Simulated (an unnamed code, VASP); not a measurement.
## AgCl (Chlorargyrite): VASP beside the unnamed code

Aim: how closely do two programs agree when they are given the same cell, functional and k mesh? The cell is taken from a series of runs on this material, whose earlier steps may have relaxed, scaled, displaced or heated it; both programs get it as it stands.

Calculated with the unnamed code; plane waves, with VASP 6.6.1 beside it; PBE.

### Step 1. Set-up

Symmetry: Fm-3m, No. 225, cubic system. Conventional cell: a = 5.640 Å, b = 5.640 Å, c = 5.640 Å, α = 90.00°, β = 90.00°, γ = 90.00°. Nearest to Ag lie 6 Cl at 2.82 Å. Nearest to Cl lie 6 Ag at 2.82 Å. Farther neighbours and most contacts between anions are not listed.

### Step 2. VASP: zone-centre phonons, PBE

Second derivatives magnify differences that forces hide, and they need a tight electronic threshold.

Lines of VASP's logs that name or quote its potential files are left out.

Input file INCAR:

```
SYSTEM = AgCl
PREC = Accurate
ENCUT = 500
EDIFF = 1E-08
NELM = 120
ISMEAR = 0
SIGMA = 0.01
LREAL = .FALSE.
ALGO = Normal
GGA = PE
NBANDS = 15
LASPH = .TRUE.
LORBIT = 11
LWAVE = .FALSE.
LCHARG = .FALSE.
ISIF = 2
IBRION = 8
LEPSILON = .TRUE.
GGA_COMPAT = .FALSE.
EFERMI = MIDGAP
KPAR = 2
```

Input file POSCAR:

```
AgCl
1.0
    0.0000000000      2.8197778565      2.8197778565
    2.8197778565      0.0000000000      2.8197778565
    2.8197778565      2.8197778565      0.0000000000
Ag Cl
1 1
Direct
    0.0000000000      0.0000000000      0.0000000000
    0.5000000000      0.5000000000      0.5000000000
```

Input file KPOINTS:

```
Automatic mesh
0
Gamma
8 8 8
0 0 0
```

PAW data sets: Ag and Cl (PBE family, release 64).

Started as:

```bash
$ mpirun -np 2 vasp_std
```

Numbers of over 12 decimals in the logs are rounded to 6 here.

Output:

```text
[banner, memory and clock lines left out]
running    2 mpi-ranks, on    1 nodes
 distrk:  each k-point on    1 cores,    2 groups
 distr:  one band on    1 cores,    1 groups

 POSCAR found type information on POSCAR AgCl
 POSCAR found :  2 types and       2 ions
 LDA part: xc-table for (Slater+PW92), standard interpolation
 POSCAR, INCAR and KPOINTS ok, starting setup
 FFT: planning ... GRIDC
 FFT: planning ... GRID_SOFT
 FFT: planning ... GRID
 WAVECAR not read
 entering main loop
       N       E                     dE             d eps       ncg     rms          rms(c)
DAV:   1     0.969953717418E+02    0.96995E+02   -0.84713E+03   886   0.104E+03
DAV:   2    -0.182399714423E+01   -0.98819E+02   -0.91244E+02  1094   0.226E+02
DAV:   3    -0.556602954096E+01   -0.37420E+01   -0.37323E+01  1087   0.461E+01
DAV:   4    -0.559388005403E+01   -0.27851E-01   -0.27848E-01  1122   0.439E+00
DAV:   5    -0.559428341705E+01   -0.40336E-03   -0.40336E-03  1087   0.519E-01    0.536E+00
DAV:   6    -0.540428574992E+01    0.19000E+00   -0.27921E-01  1106   0.686E+00    0.349E+00
DAV:   7    -0.540018877563E+01    0.40970E-02   -0.96750E-02  1024   0.221E+00    0.186E+00
DAV:   8    -0.539957336147E+01    0.61541E-03   -0.52380E-03  1038   0.775E-01    0.285E-01
DAV:   9    -0.539965190193E+01   -0.78540E-04   -0.51271E-04  1087   0.316E-01    0.475E-02
DAV:  10    -0.539973197361E+01   -0.80072E-04   -0.13220E-04  1024   0.103E-01    0.366E-02
DAV:  11    -0.539973587600E+01   -0.39024E-05   -0.40226E-06  1122   0.154E-02    0.278E-03
DAV:  12    -0.539973590844E+01   -0.32438E-07   -0.24136E-07  1094   0.551E-03    0.269E-03
DAV:  13    -0.539973592842E+01   -0.19979E-07   -0.15161E-07   996   0.370E-03    0.113E-03
DAV:  14    -0.539973589957E+01    0.28852E-07   -0.12173E-08   990   0.839E-04    0.193E-04
DAV:  15    -0.539973590537E+01   -0.58008E-08   -0.70903E-10   610   0.241E-04
   1 F= -.53997359E+01 E0= -.53997359E+01  d E =0.000000E+00
 Linear response reoptimize wavefunctions to high precision
DAV:   1    -0.539973591028E+01   -0.49151E-08   -0.18023E-10   659   0.169E-04
DAV:   2    -0.539973591029E+01   -0.27285E-11   -0.58781E-11   589   0.567E-05
 Linear response G [H, r] |phi>, progress :
  Direction:   1
       N       E                     dE             d eps       ncg     rms
RMM:   1    -0.776764458302E+02   -0.77676E+02   -0.40446E+01  1922   0.690E+01
RMM:   2    -0.708199768162E+02    0.68565E+01   -0.33718E+00  1444   0.136E+01
RMM:   3    -0.708450512398E+02   -0.25074E-01   -0.37659E-02  1450   0.149E+00
RMM:   4    -0.708459427909E+02   -0.89155E-03   -0.19706E-04  1509   0.198E-01
RMM:   5    -0.708460052675E+02   -0.62477E-04    0.55265E-05  1535   0.290E-02
RMM:   6    -0.708460119094E+02   -0.66419E-05    0.80754E-06  1570   0.510E-03
RMM:   7    -0.708460127856E+02   -0.87620E-06    0.14880E-07  1582   0.156E-03
RMM:   8    -0.708460115342E+02    0.12513E-05    0.17826E-05  1314   0.101E-03
RMM:   9    -0.708460117946E+02   -0.26040E-06    0.11911E-05   976   0.937E-04
RMM:  10    -0.708460118154E+02   -0.20744E-07    0.98735E-06   947   0.936E-04
RMM:  11    -0.708460117822E+02    0.33199E-07    0.39802E-06   899   0.936E-04
 Linear response G [H, r] |phi>, progress :
  Direction:   2
       N       E                     dE             d eps       ncg     rms
RMM:   1    -0.771791262320E+02   -0.77179E+02   -0.48188E+01  1891   0.677E+01
RMM:   2    -0.739264328347E+02    0.32527E+01   -0.26190E+00  1429   0.121E+01
RMM:   3    -0.739496888427E+02   -0.23256E-01   -0.36446E-02  1446   0.142E+00
RMM:   4    -0.739502429818E+02   -0.55414E-03   -0.70084E-04  1497   0.192E-01
RMM:   5    -0.739502579206E+02   -0.14939E-04   -0.15452E-05  1525   0.283E-02
RMM:   6    -0.739502582456E+02   -0.32504E-06   -0.10062E-06  1551   0.498E-03
RMM:   7    -0.739502582707E+02   -0.25136E-07   -0.12290E-06  1569   0.153E-03
RMM:   8    -0.739502582823E+02   -0.11579E-07   -0.36190E-06  1283   0.100E-03
RMM:   9    -0.739502582938E+02   -0.11491E-07   -0.73697E-06   974   0.932E-04
RMM:  10    -0.739502583005E+02   -0.67083E-08   -0.83162E-06   924   0.931E-04
RMM:  11    -0.739502583026E+02   -0.20794E-08   -0.16108E-05   863   0.932E-04
 Linear response G [H, r] |phi>, progress :
  Direction:   3
       N       E                     dE             d eps       ncg     rms
RMM:   1    -0.741132953013E+02   -0.74113E+02   -0.32145E+00  1786   0.678E+01
RMM:   2    -0.689222882235E+02    0.51910E+01   -0.29195E+00  1458   0.126E+01
RMM:   3    -0.689519217587E+02   -0.29634E-01   -0.35846E-02  1418   0.146E+00
RMM:   4    -0.689532096902E+02   -0.12879E-02    0.78652E-04  1481   0.199E-01
RMM:   5    -0.689533648712E+02   -0.15518E-03    0.21602E-04  1522   0.290E-02
RMM:   6    -0.689533852299E+02   -0.20359E-04    0.35886E-05  1532   0.480E-03
RMM:   7    -0.689533883046E+02   -0.30747E-05    0.12501E-05  1492   0.118E-03
RMM:   8    -0.689533884473E+02   -0.14274E-06    0.41774E-05  1225   0.636E-04
[...]
N       E                     dE             d eps       ncg     rms          rms(c)
RMM:   1    -0.495641019061E+00   -0.49564E+00   -0.20145E+00  1805   0.335E+00
RMM:   2    -0.525778175535E+00   -0.30137E-01   -0.88996E-03  1441   0.610E-01
RMM:   3    -0.525940561261E+00   -0.16239E-03   -0.16231E-04  1431   0.774E-02
[...]
RMM:  11    -0.512259398381E+00    0.55901E-06    0.54320E-08  2141   0.101E-04    0.154E-05
RMM:  12    -0.512259344507E+00    0.53874E-07    0.14694E-08  1491   0.761E-05    0.373E-06
 change of polarisation eV/A/(eV/A) component  1 :     0.965     0.190     0.059
 dielectric tensor                  component  1 :     4.896     0.766     0.238
 Linear response to external field, progress :
  Direction:   2
       N       E                     dE             d eps       ncg     rms          rms(c)
RMM:   1    -0.485903591951E+00   -0.48590E+00   -0.19252E+00  3596   0.330E+00
RMM:   2    -0.512453732577E+00   -0.26550E-01   -0.86574E-03  2925   0.592E-01    0.111E+00
RMM:   3    -0.491425552289E+00    0.21028E-01   -0.25900E-02  2791   0.818E-01    0.586E-01
RMM:   4    -0.501045954039E+00   -0.96204E-02   -0.14651E-02  2850   0.656E-01    0.194E-01
RMM:   5    -0.511156059707E+00   -0.10110E-01   -0.66655E-04  2886   0.188E-01    0.204E-02
RMM:   6    -0.511595338227E+00   -0.43928E-03   -0.31692E-05  2939   0.344E-02    0.979E-03
RMM:   7    -0.512150370175E+00   -0.55503E-03   -0.68967E-06  2887   0.184E-02    0.401E-03
RMM:   8    -0.512262228108E+00   -0.11186E-03   -0.87459E-07  2905   0.625E-03    0.132E-03
RMM:   9    -0.512259217091E+00    0.30110E-05    0.69177E-09  2995   0.188E-03    0.206E-04
RMM:  10    -0.512259921060E+00   -0.70397E-06    0.89347E-07  2993   0.573E-04    0.300E-05
RMM:  11    -0.512259378162E+00    0.54290E-06    0.51524E-07  2188   0.102E-04    0.154E-05
RMM:  12    -0.512259327573E+00    0.50589E-07   -0.22861E-07  1460   0.760E-05    0.378E-06
 change of polarisation eV/A/(eV/A) component  2 :     0.180     0.965    -0.021
 dielectric tensor                  component  2 :     0.727     4.896    -0.083
 Linear response to external field, progress :
  Direction:   3
       N       E                     dE             d eps       ncg     rms          rms(c)
RMM:   1    -0.486021267007E+00   -0.48602E+00   -0.19264E+00  3593   0.330E+00
RMM:   2    -0.512454304009E+00   -0.26433E-01   -0.86470E-03  2920   0.592E-01    0.111E+00
RMM:   3    -0.491429359251E+00    0.21025E-01   -0.25861E-02  2791   0.817E-01    0.586E-01
RMM:   4    -0.501049795590E+00   -0.96204E-02   -0.14652E-02  2846   0.656E-01    0.194E-01
RMM:   5    -0.511157311321E+00   -0.10108E-01   -0.66712E-04  2879   0.188E-01    0.204E-02
RMM:   6    -0.511596728404E+00   -0.43942E-03   -0.31861E-05  2925   0.345E-02    0.977E-03
RMM:   7    -0.512150470545E+00   -0.55374E-03   -0.68802E-06  2886   0.184E-02    0.401E-03
RMM:   8    -0.512262295686E+00   -0.11183E-03   -0.94108E-07  2900   0.624E-03    0.131E-03
RMM:   9    -0.512259204287E+00    0.30914E-05   -0.29828E-07  3000   0.187E-03    0.206E-04
RMM:  10    -0.512259929313E+00   -0.72503E-06   -0.11063E-06  2992   0.571E-04    0.299E-05
RMM:  11    -0.512259380423E+00    0.54889E-06   -0.12053E-06  2185   0.102E-04    0.154E-05
RMM:  12    -0.512259319964E+00    0.60458E-07   -0.10852E-07  1465   0.758E-05    0.369E-06
 change of polarisation eV/A/(eV/A) component  3 :     0.050     0.104     0.965
 dielectric tensor                  component  3 :     0.202     0.419     4.896
 Linear response DOF=           2
 Linear response progress:
  Degree of freedom:   1/  2
       N       E                     dE             d eps       ncg     rms          rms(c)
RMM:   1    -0.306567621142E+00   -0.30657E+00   -0.21188E-01  2753   0.365E+00
RMM:   2    -0.304482888561E+00    0.20847E-02   -0.20030E-03  2705   0.347E-01    0.503E-02
RMM:   3    -0.304316205813E+00    0.16668E-03   -0.48000E-05  2979   0.499E-02    0.313E-02
RMM:   4    -0.304134835175E+00    0.18137E-03   -0.10629E-05  2964   0.234E-02    0.575E-03
RMM:   5    -0.304101152707E+00    0.33682E-04   -0.28750E-07  3033   0.440E-03    0.138E-03
RMM:   6    -0.304095474931E+00    0.56778E-05   -0.55391E-08  2902   0.179E-03    0.281E-04
RMM:   7    -0.304097337681E+00   -0.18628E-05   -0.87251E-09  3042   0.664E-04    0.893E-05
RMM:   8    -0.304096792138E+00    0.54554E-06   -0.55510E-09  3124   0.213E-04    0.373E-05
RMM:   9    -0.304096629604E+00    0.16253E-06   -0.37140E-09  3057   0.795E-05    0.116E-05
RMM:  10    -0.304096525915E+00    0.10369E-06   -0.40959E-09  3205   0.517E-05    0.441E-06
RMM:  11    -0.304096474569E+00    0.51346E-07   -0.98407E-09  3130   0.464E-05    0.905E-07
RMM:  12    -0.304096485884E+00   -0.11315E-07   -0.24195E-09  2697   0.392E-05    0.203E-07
RMM:  13    -0.304096487820E+00   -0.19361E-08   -0.84343E-09  1894   0.385E-05    0.547E-08
 first order change of Fermi-energy  -0.26041E-03
 force on displaced ion       1 direction 1 :  -0.669   0.000   0.000
 Born effective charge ion    1 direction 1 :   1.457   0.000   0.000
 Linear response progress:
  Degree of freedom:   2/  2
       N       E                     dE             d eps       ncg     rms          rms(c)
RMM:   1    -0.191071920642E+00   -0.19107E+00    0.45171E-02  3988   0.263E+00
RMM:   2    -0.190647671676E+00    0.42425E-03   -0.15695E-03  2728   0.289E-01    0.635E-02
RMM:   3    -0.190973509350E+00   -0.32584E-03   -0.44713E-05  2826   0.456E-02    0.340E-02
RMM:   4    -0.191349343764E+00   -0.37583E-03   -0.28714E-05  2829   0.318E-02    0.600E-03
RMM:   5    -0.191352047383E+00   -0.27036E-05   -0.19851E-06  2895   0.998E-03    0.338E-03
RMM:   6    -0.191354575174E+00   -0.25278E-05   -0.45952E-08  2857   0.122E-03    0.214E-03
RMM:   7    -0.191363281646E+00   -0.87065E-05   -0.13174E-07  2715   0.148E-03    0.184E-04
RMM:   8    -0.191361622118E+00    0.16595E-05   -0.15895E-08  2963   0.281E-04    0.127E-04
RMM:   9    -0.191359850012E+00    0.17721E-05   -0.81716E-09  2901   0.228E-04    0.671E-05
RMM:  10    -0.191359783036E+00    0.66976E-07   -0.84802E-09  3025   0.821E-05    0.208E-05
RMM:  11    -0.191359935512E+00   -0.15248E-06   -0.40652E-08  2899   0.519E-05    0.242E-06
RMM:  12    -0.191359937589E+00   -0.20765E-08   -0.13320E-07  2850   0.427E-05    0.310E-06
RMM:  13    -0.191359920496E+00    0.17093E-07   -0.14682E-07  2401   0.410E-05    0.200E-07
RMM:  14    -0.191359916430E+00    0.40663E-08   -0.14455E-07  1899   0.405E-05    0.510E-07
RMM:  15    -0.191359919048E+00   -0.26186E-08   -0.14481E-07  1177   0.402E-05    0.894E-08
 first order change of Fermi-energy   0.64646E-03
 force on displaced ion       2 direction 1 :  -0.681   0.000   0.000
 Born effective charge ion    2 direction 1 :  -1.458   0.000   0.000
 Born effective charges drift removed
 Linear response finished
```

From OUTCAR (step 2):

```text
ion  position               nearest neighbor table
   1  0.000  0.000  0.000-   2 2.82   2 2.82   2 2.82   2 2.82   2 2.82   2 2.82
   2  0.500  0.500  0.500-   1 2.82   1 2.82   1 2.82   1 2.82   1 2.82   1 2.82

  LATTYP: Found a face centered cubic cell.
 ALAT       =     5.6395557130

 Subroutine GETGRP returns: Found 48 space group operations
 (whereof 48 operations were pure point group operations)

The static configuration has the point symmetry O_h .

 Found     29 irreducible k-points:

   k-points           NKPTS =     29   k-points in BZ     NKDIM =     29   number of bands    NBANDS=     15

   dimension x,y,z NGX =    30 NGY =   30 NGZ =   30
   dimension x,y,z NGXF=    60 NGYF=   60 NGZF=   60

   ENCUT  =  500.0 eV  36.75 Ry    6.06 a.u.   7.27  7.27  7.27*2*pi/ulx,y,z

   NELECT =      18.0000    total number of electrons

 k-points in reciprocal lattice and weights: Automatic mesh
   0.00000000  0.00000000  0.00000000       0.002
   0.12500000  0.00000000  0.00000000       0.016
   0.25000000  0.00000000  0.00000000       0.016
   0.37500000  0.00000000  0.00000000       0.016
   0.50000000  0.00000000  0.00000000       0.008
   0.12500000  0.12500000  0.00000000       0.012
   0.25000000  0.12500000  0.00000000       0.047
   0.37500000  0.12500000  0.00000000       0.047
   0.50000000  0.12500000  0.00000000       0.047
[...]
-0.37500000  0.50000000  0.12500000       0.023
  -0.25000000  0.50000000  0.25000000       0.012

 average (electrostatic) potential at core
       1 -73.5986       2 -91.8910

  Total       -0.2009349     -0.2009349     -0.2009349      0.0000000     -0.0000000     -0.0000000
  in kB       -7.1794524     -7.1794524     -7.1794524      0.0000000     -0.0000000     -0.0000000
  external PRESSURE =      -7.1794524 kB  Pullay stress =       0.0000000 kB

  energy-cutoff  :      500.00
  volume of cell :       44.84
      direct lattice vectors                 reciprocal lattice vectors
     0.000000000  2.819777857  2.819777857    -0.177318933  0.177318933  0.177318933
     2.819777857  0.000000000  2.819777857     0.177318933 -0.177318933  0.177318933
     2.819777857  2.819777857  0.000000000     0.177318933  0.177318933 -0.177318933

 POSITION                                       TOTAL-FORCE (eV/Angst)
 -----------------------------------------------------------------------------------
      0.00000      0.00000      0.00000        -0.000000      0.000000      0.000000
      2.81978      2.81978      2.81978         0.000000     -0.000000     -0.000000
 -----------------------------------------------------------------------------------
    total drift:                               -0.000000      0.000000      0.000000

 MACROSCOPIC STATIC DIELECTRIC TENSOR (including local field effects in DFT)
 ------------------------------------------------------
           4.896137    -0.000000     0.000000
          -0.000000     4.896137     0.000000
          -0.000000    -0.000000     4.896137
 ------------------------------------------------------

 PIEZOELECTRIC TENSOR (including local field effects)  for field in x, y, z        (C/m^2)
          XX          YY          ZZ          XY          YZ          ZX
  --------------------------------------------------------------------------------
  x     0.00000     0.00000     0.00000     0.00000     0.00000     0.00000
  y     0.00000     0.00000     0.00000     0.00000     0.00000     0.00000
  z     0.00000     0.00000     0.00000     0.00000     0.00000     0.00000

 BORN EFFECTIVE CHARGES (including local field effects) (in |e|, cummulative output)
 ---------------------------------------------------------------------------------
 ion    1
    1     1.45781     0.00000     0.00000
    2    -0.00000     1.45781     0.00000
    3     0.00000     0.00000     1.45781
 ion    2
    1    -1.45781    -0.00000     0.00000
    2     0.00000    -1.45781     0.00000
    3     0.00000     0.00000    -1.45781

 Eigenvectors and eigenvalues of the dynamical matrix
 ----------------------------------------------------

   1 f  =    2.492640 THz    15.661719 2PiTHz   83.145519 cm-1    10.308726 meV
             X         Y         Z           dx          dy          dz
      0.000000  0.000000  0.000000    -0.494000    0.000000    0.000000
      2.819778  2.819778  2.819778     0.869462    0.000000    0.000000

   2 f  =    2.492640 THz    15.661719 2PiTHz   83.145519 cm-1    10.308726 meV
             X         Y         Z           dx          dy          dz
      0.000000  0.000000  0.000000     0.000000   -0.494000    0.000000
      2.819778  2.819778  2.819778     0.000000    0.869462    0.000000

   3 f  =    2.492640 THz    15.661719 2PiTHz   83.145519 cm-1    10.308726 meV
             X         Y         Z           dx          dy          dz
      0.000000  0.000000  0.000000     0.000000    0.000000   -0.494000
      2.819778  2.819778  2.819778     0.000000    0.000000    0.869462

   4 f/i=    0.009645 THz     0.060602 2PiTHz    0.321728 cm-1     0.039889 meV
             X         Y         Z           dx          dy          dz
      0.000000  0.000000  0.000000    -0.869462    0.000000    0.000000
      2.819778  2.819778  2.819778    -0.494000    0.000000    0.000000

   5 f/i=    0.009645 THz     0.060602 2PiTHz    0.321728 cm-1     0.039889 meV
             X         Y         Z           dx          dy          dz
      0.000000  0.000000  0.000000     0.000000    0.869462    0.000000
      2.819778  2.819778  2.819778     0.000000    0.494000    0.000000

   6 f/i=    0.009645 THz     0.060602 2PiTHz    0.321728 cm-1     0.039889 meV
             X         Y         Z           dx          dy          dz
      0.000000  0.000000  0.000000     0.000000    0.000000    0.869462
      2.819778  2.819778  2.819778     0.000000    0.000000    0.494000

 MACROSCOPIC STATIC DIELECTRIC TENSOR IONIC CONTRIBUTION
 ------------------------------------------------------
          12.699902    -0.000000     0.000000
          -0.000000    12.699902     0.000000
           0.000000     0.000000    12.699902
 ------------------------------------------------------

 ELASTIC MODULI CONTR FROM IONIC RELAXATION (kBar)
 Direction    XX          YY          ZZ          XY          YZ          ZX
 --------------------------------------------------------------------------------
 XX           0.0000      0.0000      0.0000      0.0000      0.0000      0.0000
 YY           0.0000      0.0000      0.0000      0.0000      0.0000      0.0000
 ZZ           0.0000      0.0000      0.0000      0.0000      0.0000      0.0000
 XY           0.0000      0.0000      0.0000      0.0000      0.0000      0.0000
 YZ           0.0000      0.0000      0.0000      0.0000      0.0000      0.0000
 ZX           0.0000      0.0000      0.0000      0.0000      0.0000      0.0000
 --------------------------------------------------------------------------------

 PIEZOELECTRIC TENSOR IONIC CONTR  for field in x, y, z        (C/m^2)
          XX          YY          ZZ          XY          YZ          ZX
  --------------------------------------------------------------------------------
  x     0.00000     0.00000     0.00000     0.00000     0.00000     0.00000
  y     0.00000     0.00000     0.00000     0.00000     0.00000     0.00000
  z     0.00000     0.00000     0.00000     0.00000     0.00000     0.00000
```

[end of part 1 of 2]

[Lines on the potential files, build, host, timing and source positions are cut from VASP's logs without a mark.]

[Logs are printed without paths, hosts, clocks, repeated set-up lines and the standing remarks that a program may print on its own settings, such as how far it seeks lower states.]

[Hosts, paths, dates, database ids (printed as entryN), source tags and the programs' standing remarks are cut or masked in the printed files.]

[VASP runs that did not converge can be left out without a line of their own.]
